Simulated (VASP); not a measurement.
# B16As15 (a cell with a defect) in VASP: a series of runs, part 2 of 2

VASP 6.6.1. Earlier steps stand in the parts before.

**3. Single point, PBE**

Input file INCAR:

```
  ALGO = Normal
  EDIFF = 1E-6
  ENCUT = 420
  GGA = PE
  GGA_COMPAT = F
  ISIF = 2
  ISMEAR = 0
  LASPH = T
  LCHARG = T
  LELF = T
  LREAL = Auto
  LVHAR = T
  LWAVE = F
  NBANDS = 82
  NELECT = 122.0
  NELM = 120
  PREC = Accurate
  SIGMA = 0.01
```

Input file KPOINTS:

```
Automatic mesh
0
Gamma
  1 1 1
  0.25 0.25 0.25
```

Input file POSCAR:

```
B16As15
1.0
   -4.8093418000      4.8093418000     -4.8093418000
    4.8093418000      4.8093418000      4.8093418000
    4.8093418000     -4.8093418000     -4.8093418000
B As
16 15
Direct
    0.0000000000      0.0000000000      0.7500000000
    0.0000000000      0.2500000000      0.5000000000
    0.0000000000      0.5000000000      0.2500000000
    0.0000000000      0.7500000000      0.0000000000
    0.2500000000      0.0000000000      0.5000000000
    0.2500000000      0.2500000000      0.2500000000
    0.2500000000      0.5000000000      0.0000000000
    0.2500000000      0.7500000000      0.7500000000
    0.5000000000      0.0000000000      0.2500000000
    0.5000000000      0.2500000000      0.0000000000
    0.5000000000      0.5000000000      0.7500000000
    0.5000000000      0.7500000000      0.5000000000
    0.7500000000      0.0000000000      0.0000000000
    0.7500000000      0.2500000000      0.7500000000
    0.7500000000      0.5000000000      0.5000000000
    0.7500000000      0.7500000000      0.2500000000
    0.0000000000      0.0000000000      0.0000000000
    0.0000000000      0.2500000000      0.7500000000
    0.0000000000      0.5000000000      0.5000000000
    0.0000000000      0.7500000000      0.2500000000
    0.2500000000      0.0000000000      0.7500000000
    0.2500000000      0.2500000000      0.5000000000
    0.2500000000      0.5000000000      0.2500000000
    0.2500000000      0.7500000000      0.0000000000
    0.5000000000      0.0000000000      0.5000000000
    0.5000000000      0.2500000000      0.2500000000
    0.5000000000      0.5000000000      0.0000000000
    0.5000000000      0.7500000000      0.7500000000
    0.7500000000      0.0000000000      0.2500000000
    0.7500000000      0.2500000000      0.0000000000
    0.7500000000      0.7500000000      0.5000000000
```

Potentials or basis: VASP PAW PBE potentials, release 64 (B, As).

Launch:

```console
cat potpaw_PBE.64/B/POTCAR potpaw_PBE.64/As/POTCAR > POTCAR
mpirun -np 1 vasp_std > vasp.out
```

OUTCAR:

```text
EDIFF = 1E-6
   ENCUT = 420
   GGA = PE
   ISIF = 2
   ISMEAR = 0
   LASPH = T
   LREAL = Auto
   NELECT = 122.0
   NELM = 120
   PREC = Accurate

 ion  position               nearest neighbor table
   1  0.000  0.000  0.750-  17 2.08  18 2.08  21 2.08  31 2.08
   2  0.000  0.250  0.500-  18 2.08  19 2.08  22 2.08  29 2.08
   3  0.000  0.500  0.250-  19 2.08  20 2.08  23 2.08  30 2.08
   4  0.000  0.750  0.000-  17 2.08  20 2.08  24 2.08
   5  0.250  0.000  0.500-  20 2.08  21 2.08  22 2.08  25 2.08
   6  0.250  0.250  0.250-  17 2.08  22 2.08  23 2.08  26 2.08
   7  0.250  0.500  0.000-  18 2.08  23 2.08  24 2.08  27 2.08
   8  0.250  0.750  0.750-  19 2.08  21 2.08  24 2.08  28 2.08
   9  0.500  0.000  0.250-  24 2.08  25 2.08  26 2.08  29 2.08
  10  0.500  0.250  0.000-  21 2.08  26 2.08  27 2.08  30 2.08
  11  0.500  0.500  0.750-  22 2.08  27 2.08  28 2.08
  12  0.500  0.750  0.500-  23 2.08  25 2.08  28 2.08  31 2.08
  13  0.750  0.000  0.000-  17 2.08  28 2.08  29 2.08  30 2.08
  14  0.750  0.250  0.750-  18 2.08  25 2.08  30 2.08
  15  0.750  0.500  0.500-  19 2.08  26 2.08  31 2.08
  16  0.750  0.750  0.250-  20 2.08  27 2.08  29 2.08  31 2.08
  17  0.000  0.000  0.000-   1 2.08   4 2.08   6 2.08  13 2.08
  18  0.000  0.250  0.750-   1 2.08   2 2.08   7 2.08  14 2.08
  19  0.000  0.500  0.500-   2 2.08   3 2.08   8 2.08  15 2.08
  20  0.000  0.750  0.250-   3 2.08   4 2.08   5 2.08  16 2.08
  21  0.250  0.000  0.750-   1 2.08   5 2.08   8 2.08  10 2.08
[... 8 lines left out ...]
  30  0.750  0.250  0.000-   3 2.08  10 2.08  13 2.08  14 2.08
  31  0.750  0.750  0.500-   1 2.08  12 2.08  15 2.08  16 2.08

  LATTYP: Found a body centered cubic cell.
 ALAT       =     9.6186836000

  Lattice vectors:

 A1 = (  -4.8093418000,   4.8093418000,  -4.8093418000)
 A2 = (   4.8093418000,   4.8093418000,   4.8093418000)
 A3 = (   4.8093418000,  -4.8093418000,  -4.8093418000)

Analysis of symmetry for initial positions (statically):
=====================================================================
 Subroutine PRICEL returns:
 Original cell was already a primitive cell.

 Routine SETGRP: Setting up the symmetry group for a
[... 182 lines left out ...]
   LHFCALC =     F    Hartree Fock is set to
   AEXX    =    0.0000 exact exchange contribution
   IVDW    =     0    specifies the selected vdW correction
   LEPSILON=     F    determine dielectric tensor
   LRPA    =     F    only Hartree local field effects (RPA)
 non-spin polarized calculation
 Gauss-broadening in eV      SIGMA  =   0.01
  energy-cutoff  :      420.00
  volume of cell :      444.96
 maximum number of plane-waves:      8676
 NGX is ok and might be reduce to    56
   NGX = 27   NGY = 27   NGZ = 27

 number of electron     121.9999997 magnetization

 Free energy of the ion-electron system (eV)
  ---------------------------------------------------
  ext. energy  EPLUGINS =         0.00000000
  ---------------------------------------------------
  free energy    TOTEN  =      -176.75408355 eV

  energy without entropy =     -176.75408355  energy(sigma->0) =     -176.75408355

 E-fermi :   4.4386     XC(G=0): -10.2619

 val. band max:        4.3597702248   @ k =   0.2500   0.2500   0.2500
 cond. band min:       6.3476235930   @ k =   0.2500   0.2500   0.2500
 fundamental gap:      1.9878533682
 Fermi energy:         4.4386426094

 k-point     1 :       0.2500    0.2500    0.2500
  band No.  band energies     occupation
      1      -8.7360      2.00000
      2      -8.7360      2.00000
      3      -8.7360      2.00000
      4      -8.3201      2.00000
      5      -6.5379      2.00000
      6      -6.5379      2.00000
[... 65 lines left out ...]
     72       8.1634      0.00000
     73       8.1854      0.00000
 [bands above 73 left out]

------------------------ aborting loop because EDIFF is reached ----------------------------------------

  FORCE on cell =-STRESS in cart. coord.  units (eV):
  Direction    XX          YY          ZZ          XY          YZ          ZX
  --------------------------------------------------------------------------------------
  -------------------------------------------------------------------------------------
  Total      -13.1673310    -13.1673310    -13.1673310     -0.0000000      0.0000000     -0.0000000
  in kB      -47.4123425    -47.4123425    -47.4123425     -0.0000000      0.0000000     -0.0000000
  external PRESSURE =     -47.4123425 kB  Pullay stress =       0.0000000 kB

 VOLUME and BASIS-vectors are now :
 -----------------------------------------------------------------------------
  energy-cutoff  :      420.00
  volume of cell :      444.96
      direct lattice vectors                 reciprocal lattice vectors
    -4.809341800  4.809341800 -4.809341800     0.000000000  0.103964330 -0.103964330
     4.809341800  4.809341800  4.809341800     0.103964330  0.103964330  0.000000000
     4.809341800 -4.809341800 -4.809341800     0.103964330  0.000000000 -0.103964330

 POSITION                                       TOTAL-FORCE (eV/Angst)
 -----------------------------------------------------------------------------------
      3.60701     -3.60701     -3.60701        -0.041284     -0.220151     -0.041284
      3.60701     -1.20234     -1.20234         0.220151     -0.041284      0.041284
      3.60701      1.20234      1.20234        -0.041284      0.041284      0.220151
      3.60701      3.60701      3.60701         0.530278      0.530278     -0.530278
      1.20234     -1.20234     -3.60701         0.041284      0.220151     -0.041284
      1.20234      1.20234     -1.20234         0.041284      0.041284     -0.220151
[... 23 lines left out ...]
     -2.40467      4.80934     -2.40467         0.395972      0.407012      0.407012
      2.40467      4.80934     -2.40467         0.395972     -0.407012     -0.407012
 -----------------------------------------------------------------------------------
    total drift:                                0.000020      0.000020     -0.000020

  FREE ENERGIE OF THE ION-ELECTRON SYSTEM (eV)
  ---------------------------------------------------
  free  energy   TOTEN  =      -176.7540835505 eV

  energy  without entropy=     -176.7540835505  energy(sigma->0) =     -176.75408355
```

OSZICAR:

```text
N       E                     dE             d eps       ncg     rms          rms(c)
DAV:   1     0.379952613770E+03    0.37995E+03   -0.45060E+04   164   0.109E+03
DAV:   2    -0.146386164449E+03   -0.52634E+03   -0.50224E+03   200   0.196E+02
DAV:   3    -0.183968819109E+03   -0.37583E+02   -0.37028E+02   200   0.510E+01
DAV:   4    -0.184635075838E+03   -0.66626E+00   -0.66345E+00   200   0.710E+00
DAV:   5    -0.184650472768E+03   -0.15397E-01   -0.15392E-01   200   0.978E-01    0.182E+01
DAV:   6    -0.177616859629E+03    0.70336E+01   -0.17367E+01   200   0.951E+00    0.925E+00
DAV:   7    -0.176821866378E+03    0.79499E+00   -0.28581E+00   200   0.408E+00    0.341E+00
DAV:   8    -0.176743303519E+03    0.78563E-01   -0.23823E-01   200   0.145E+00    0.683E-01
DAV:   9    -0.176751484173E+03   -0.81807E-02   -0.19317E-02   184   0.414E-01    0.194E-01
DAV:  10    -0.176753736786E+03   -0.22526E-02   -0.36864E-03   184   0.180E-01    0.565E-02
DAV:  11    -0.176754041405E+03   -0.30462E-03   -0.41539E-04   200   0.619E-02    0.241E-02
DAV:  12    -0.176754082833E+03   -0.41427E-04   -0.65899E-05   184   0.259E-02    0.663E-03
DAV:  13    -0.176754083551E+03   -0.71793E-06   -0.82700E-06   200   0.844E-03
   1 F= -.17675408E+03 E0= -.17675408E+03  d E =-.111022E-28
```

stdout:

```text
POSCAR found type information on POSCAR B As
 POSCAR found :  2 types and      31 ions
 scaLAPACK will be used
 LDA part: xc-table for (Slater+PW92), standard interpolation
 POSCAR, INCAR and KPOINTS ok, starting setup
 FFT: planning ... GRIDC
 FFT: planning ... GRID_SOFT
 FFT: planning ... GRID
 WAVECAR not read
 entering main loop
 the old and the new charge density differ
 old charge density:   123.00000 new  122.00000
    0.182E+01
```

Run time: 2.2 min. Hardware: 1 thread of Intel Xeon 8259CL, shared host; peak memory 0.39 GiB.

What came out:

* Free energy: -176.7541 eV
* Largest force: 0.918 eV/Å

Forces on the atoms (eV/Å):
```
B   -0.041 -0.220 -0.041
B    0.220 -0.041  0.041
B   -0.041  0.041  0.220
B    0.530  0.530 -0.530
B    0.041  0.220 -0.041
B    0.041  0.041 -0.220
B    0.041 -0.041  0.220
B    0.041 -0.220  0.041
B    0.220  0.041 -0.041
B   -0.041  0.220  0.041
B    0.530 -0.530  0.530
B   -0.041 -0.041 -0.220
B   -0.220 -0.041 -0.041
B   -0.530 -0.530 -0.530
B   -0.530  0.530  0.530
B   -0.220  0.041  0.041
As  -0.407 -0.407  0.396
As   0.407  0.396  0.407
As   0.407 -0.407 -0.396
As  -0.407 -0.396  0.407
As   0.000  0.000  0.000
As  -0.396  0.407 -0.407
As   0.000  0.000  0.000
As  -0.396 -0.407  0.407
As   0.407  0.407  0.396
As   0.407 -0.396 -0.407
As  -0.407  0.407 -0.396
As  -0.407  0.396 -0.407
As   0.000  0.000  0.000
As   0.396  0.407  0.407
As   0.396 -0.407 -0.407
```

Levels at points of the mesh, in eV from the Fermi level:
```
           k point  band 59  band 60  band 61  band 62  band 63  band 64
(0.25, 0.25, 0.25)    -0.08    -0.08    -0.08     1.91     1.91     1.91
```

Caveat: the k points lie up to 0.92 Å⁻¹ apart; the cell carries a net charge on a neutralising background, which shifts energy and pressure; the cell is charged against a uniform background, so pressure and absolute levels hang on convention.
